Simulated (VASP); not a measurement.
# CaC2 (Immm) in VASP: single point with PBEsol

Aim: the single point of CaC2 with PBEsol.

All numbers are computed with VASP 6.6.1; they aren't measurements. Logs are shortened: lines on timing, memory, paths and dates and some standing lists are left out, and cuts for length are marked.

## Step 1: The cell of the first run

The structure is orthorhombic, space group Immm (No. 71). Conventional cell: a = 3.908 Å, b = 5.109 Å, c = 5.405 Å, α = 90.00°, β = 90.00°, γ = 90.00°. Ca (site symmetry mmm) has 12 C at 2.75 to 3.65 Å within 3.7 Å. Within 1.4 Å of C (site symmetry m2m) lie 1 C at 1.06 Å.

## Step 2: Single point, PBEsol (strained)

Contents of INCAR:

```
PREC = Accurate ; ENCUT = 520
EDIFF = 1E-7 ; ISMEAR = 0
SIGMA = 0.02 ; LREAL = False
LASPH = True ; NELM = 100
ALGO = Normal ; ISIF = 2
LWAVE = False ; LCHARG = True
GGA = PS ; LELF = True
LVHAR = True ; NBANDS = 16
```

Contents of KPOINTS:

```
regular mesh
0
Gamma
  10 10 10
```

Contents of POSCAR:

```
CaC2
1.0
   -1.9537503696      2.5546983747      2.7024834740
    1.9537503696     -2.5546983747      2.7024834740
    1.9537503696      2.5546983747     -2.7024834740
Ca C
1 2
Direct
    0.0000000000      0.0000000000      0.0000000000
    0.3963028015      0.5000000000      0.8963028015
    0.6036971985      0.5000000000      0.1036971985
```

Potentials or basis: VASP PAW PBE potentials, release 64 (Ca_sv, C).

Run with:

```
$ cat potpaw_PBE.64/Ca_sv/POTCAR potpaw_PBE.64/C/POTCAR > POTCAR
$ mpirun -np 1 vasp_std > vasp.out
```

OUTCAR:

```text
PREC = Accurate
   ENCUT = 520
   EDIFF = 1E-7
   ISMEAR = 0
   LREAL = False
   LASPH = True
   NELM = 100
   ISIF = 2
   GGA = PS

 ion  position               nearest neighbor table
   1  0.000  0.000  0.000-
   2  0.396  0.500  0.896-   3 1.06
   3  0.604  0.500  0.104-   2 1.06

  LATTYP: Found a body centered orthorhombic cell.
 ALAT       =     3.9075007392
 B/A-ratio  =     1.3075868926
 C/A-ratio  =     1.3832286438

  Lattice vectors:

 A1 = (  -1.9537503696,   2.5546983747,   2.7024834740)
 A2 = (   1.9537503696,  -2.5546983747,   2.7024834740)
 A3 = (   1.9537503696,   2.5546983747,  -2.7024834740)

Analysis of symmetry for initial positions (statically):
=====================================================================
 Subroutine PRICEL returns:
 Original cell was already a primitive cell.

 Routine SETGRP: Setting up the symmetry group for a
 body centered orthorhombic supercell.

 Subroutine GETGRP returns: Found  8 space group operations
 (whereof  8 operations were pure point group operations)
 out of a pool of  8 trial point group operations.

The static configuration has the point symmetry D_2h.

Analysis of symmetry for dynamics (positions and initial velocities):
=====================================================================
 Subroutine PRICEL returns:
 Original cell was already a primitive cell.

 Routine SETGRP: Setting up the symmetry group for a
 body centered orthorhombic supercell.

 Subroutine GETGRP returns: Found  8 space group operations
 (whereof  8 operations were pure point group operations)
 out of a pool of  8 trial point group operations.

The dynamic configuration has the point symmetry D_2h.

 Subroutine INISYM returns: Found  8 space group operations
 (whereof  8 operations are pure point group operations),
 and found     1 'primitive' translations

----------------------------------------------------------------------------------------

                                     Primitive cell

  volume of cell :      53.9550

  direct lattice vectors                    reciprocal lattice vectors
    -1.953750370  2.554698375  2.702483474     0.000000000  0.195717821  0.185015007
     1.953750370 -2.554698375  2.702483474     0.255918058  0.000000000  0.185015007
     1.953750370  2.554698375 -2.702483474     0.255918058  0.195717821  0.000000000
[... 79 lines left out ...]
   ICHARG =      2    charge: 1-file 2-atom 10-const
   ISPIN  =      1    spin polarized calculation?
   LNONCOLLINEAR =      F non collinear calculations
   LSORBIT =      F    spin-orbit coupling
   LASPH  =      T    aspherical Exc in radial PAW
   ENCUT  =  520.0 eV  38.22 Ry    6.18 a.u.   7.81  7.81  7.81*2*pi/ulx,y,z
   NELM   =    100;   NELMIN=  2; NELMDL= -5     # of ELM steps
   EDIFF  = 0.1E-06   stopping-criterion for ELM
   LREAL  =      F    real-space projection
   EDIFFG = 0.1E-05   stopping-criterion for IOM
   NSW    =      0    number of steps for IOM
   IBRION =     -1    ionic relax: 0-MD 1-quasi-New 2-CG
   NFREE  =      0    steps in history (QN), initial steepest desc. (CG)
   ISIF   =      2    stress and relaxation
   ISYM   =      2    0-nonsym 1-usesym 2-fastsym
   POTIM  = 0.5000    time-step for ionic-motion
   TEBEG  =    0.0;   TEEND  =   0.0 temperature during run
   PSTRESS=    0.0 pullay stress
   NELECT =      18.0000    total number of electrons
   NUPDOWN=      -1.0000    fix difference up-down
   EMIN   =  10.00;   EMAX   =-10.00  energy-range for DOS
   EFERMI =   0.00;   METHOD = LEGACY
   ISMEAR =     0;   SIGMA  =   0.02  broadening in eV -4-tet -1-fermi 0-gaus
   EFERMI_NEDOS =   21; number of points for ismear=-14 and -15
   IALGO  =     38    algorithm
   IMIX   =      4    mixing-type and parameters
     AMIX     =   0.40;   BMIX     =  1.00
     AMIX_MAG =   1.60;   BMIX_MAG =  1.00
  volume/ion in A,a.u.               =      17.99       121.37
  Fermi-wavevector in a.u.,A,eV,Ry     =   1.135416  2.145625 17.540222  1.289170
  Thomas-Fermi vector in A             =   2.272121
   LORBIT       =      0    0 simple, 1 ext, 2 COOP (PROOUT), +10 PAW based schemes
   GGA     = PS    functional components
   LHFCALC =     F    Hartree Fock is set to
   AEXX    =    0.0000 exact exchange contribution
   IVDW    =     0    specifies the selected vdW correction
   LEPSILON=     F    determine dielectric tensor
   LRPA    =     F    only Hartree local field effects (RPA)
 non-spin polarized calculation
 Gauss-broadening in eV      SIGMA  =   0.02
  energy-cutoff  :      520.00
  volume of cell :       53.96
 maximum number of plane-waves:      1468
   NGX = 15   NGY = 15   NGZ = 15

 number of electron      18.0000001 magnetization

 Free energy of the ion-electron system (eV)
  ---------------------------------------------------
  ext. energy  EPLUGINS =         0.00000000
  ---------------------------------------------------
  free energy    TOTEN  =       -18.59748614 eV

  energy without entropy =      -18.59748614  energy(sigma->0) =      -18.59748614

 E-fermi :   0.3303     XC(G=0):  -8.9176

 val. band max:        0.2018275101   @ k =   0.3000  -0.3000   0.3000
 cond. band min:       3.2890580234   @ k =   0.0000   0.0000   0.0000
 fundamental gap:      3.0872305133
 Fermi energy:         0.3303047452

 k-point     1 :       0.0000    0.0000    0.0000
  band No.  band energies     occupation
      1     -38.7705      2.00000
      2     -19.8264      2.00000
      3     -19.8164      2.00000
      4     -19.7544      2.00000
      5     -12.6832      2.00000
      6      -1.9047      2.00000
[... 433 lines left out ...]
      3     -19.8272      2.00000
      4     -19.7851      2.00000
      5     -12.5772      2.00000
      6      -2.5248      2.00000
[... 8 lines left out ...]
     15       7.7775      0.00000
     16       9.0598      0.00000

 [... further k-points ...]
[... 5 lines left out ...]
  --------------------------------------------------------------------------------------
  -------------------------------------------------------------------------------------
  Total       -2.5265892     27.3497450     -1.9623217      0.0000000      0.0000000      0.0000000
  in kB      -75.0262897    812.1422817    -58.2705410      0.0000000      0.0000000      0.0000000
  external PRESSURE =     226.2818170 kB  Pullay stress =       0.0000000 kB

 VOLUME and BASIS-vectors are now :
 -----------------------------------------------------------------------------
  energy-cutoff  :      520.00
  volume of cell :       53.96
      direct lattice vectors                 reciprocal lattice vectors
    -1.953750370  2.554698375  2.702483474     0.000000000  0.195717821  0.185015007
     1.953750370 -2.554698375  2.702483474     0.255918058  0.000000000  0.185015007
     1.953750370  2.554698375 -2.702483474     0.255918058  0.195717821  0.000000000

 POSITION                                       TOTAL-FORCE (eV/Angst)
 -----------------------------------------------------------------------------------
      0.00000      0.00000      0.00000         0.000000     -0.000000     -0.000000
      1.95375      2.02487      0.00000         0.000000    -29.275357      0.000000
     -0.00000      0.52983      2.70248        -0.000000     29.275357     -0.000000
 -----------------------------------------------------------------------------------
    total drift:                                0.000000     -0.000000     -0.000000

  FREE ENERGIE OF THE ION-ELECTRON SYSTEM (eV)
  ---------------------------------------------------
  free  energy   TOTEN  =       -18.5974861424 eV

  energy  without entropy=      -18.5974861424  energy(sigma->0) =      -18.59748614
```

OSZICAR:

```text
N       E                     dE             d eps       ncg     rms          rms(c)
DAV:   1     0.123546784863E+03    0.12355E+03   -0.88042E+03  5472   0.105E+03
DAV:   2    -0.173848597315E+02   -0.14093E+03   -0.13524E+03  7040   0.264E+02
DAV:   3    -0.242791856804E+02   -0.68943E+01   -0.68710E+01  7416   0.592E+01
DAV:   4    -0.245472844576E+02   -0.26810E+00   -0.26802E+00  8160   0.100E+01
DAV:   5    -0.245496132359E+02   -0.23288E-02   -0.23286E-02  7496   0.100E+00    0.128E+01
DAV:   6    -0.188585746084E+02    0.56910E+01   -0.11345E+01  6760   0.244E+01    0.556E+00
DAV:   7    -0.185989893016E+02    0.25959E+00   -0.35436E+00  7080   0.990E+00    0.278E+00
DAV:   8    -0.186271956161E+02   -0.28206E-01   -0.60067E-01  7008   0.408E+00    0.895E-01
DAV:   9    -0.185958023925E+02    0.31393E-01   -0.14489E-01  6888   0.206E+00    0.169E-01
DAV:  10    -0.185971865737E+02   -0.13842E-02   -0.10804E-02  6616   0.643E-01    0.130E-01
DAV:  11    -0.185976233451E+02   -0.43677E-03   -0.84647E-04  7608   0.199E-01    0.718E-02
DAV:  12    -0.185974791970E+02    0.14415E-03   -0.57230E-04  6312   0.125E-01    0.118E-02
DAV:  13    -0.185974865335E+02   -0.73365E-05   -0.39567E-05  6800   0.417E-02    0.409E-03
DAV:  14    -0.185974863989E+02    0.13461E-06   -0.12937E-06  7688   0.721E-03    0.316E-03
DAV:  15    -0.185974861561E+02    0.24281E-06   -0.10191E-07  5000   0.270E-03    0.526E-04
DAV:  16    -0.185974861424E+02    0.13703E-07   -0.14626E-08  3408   0.920E-04
   1 F= -.18597486E+02 E0= -.18597486E+02  d E =-.270327E-22
```

stdout:

```text
POSCAR found type information on POSCAR CaC
 POSCAR found :  2 types and       3 ions
 scaLAPACK will be used
 -----------------------------------------------------------------------------
|                                                                             |
|                                                                             |
|     You enforced a specific xc type in the INCAR file but a different       |
|     I HOPE YOU KNOW WHAT YOU ARE DOING!                                     |
|                                                                             |
 -----------------------------------------------------------------------------

 LDA part: xc-table for (Slater+PW92), standard interpolation
 POSCAR, INCAR and KPOINTS ok, starting setup
 FFT: planning ... GRIDC
 FFT: planning ... GRID_SOFT
 FFT: planning ... GRID
 WAVECAR not read
 entering main loop
```

It took 71 s on 1 thread of Intel Xeon Platinum 8488C (Sapphire Rapids), shared host; peak memory 0.28 GiB.

What came out:

| Property | Result |
| --- | --- |
| Free energy | -18.5975 eV |
| Pressure | 22.6 GPa |
| Largest force | 29.275 eV/Å |
| Band gap on the k mesh | 3.09 eV (least direct gap 3.73 eV) |

Forces on the atoms (eV/Å):
```
Ca    0.000   0.000   0.000
C     0.000 -29.275   0.000
C     0.000  29.275   0.000
```

Caveat: the cell differs from its parent crystal (strained); atoms lie so close that the PAW spheres overlap strongly, which falsifies energies and pressures; the cell stands under pressure; the PAW data sets were made with another functional, which shifts forces and pressure a little. A k mesh can miss the band edges.
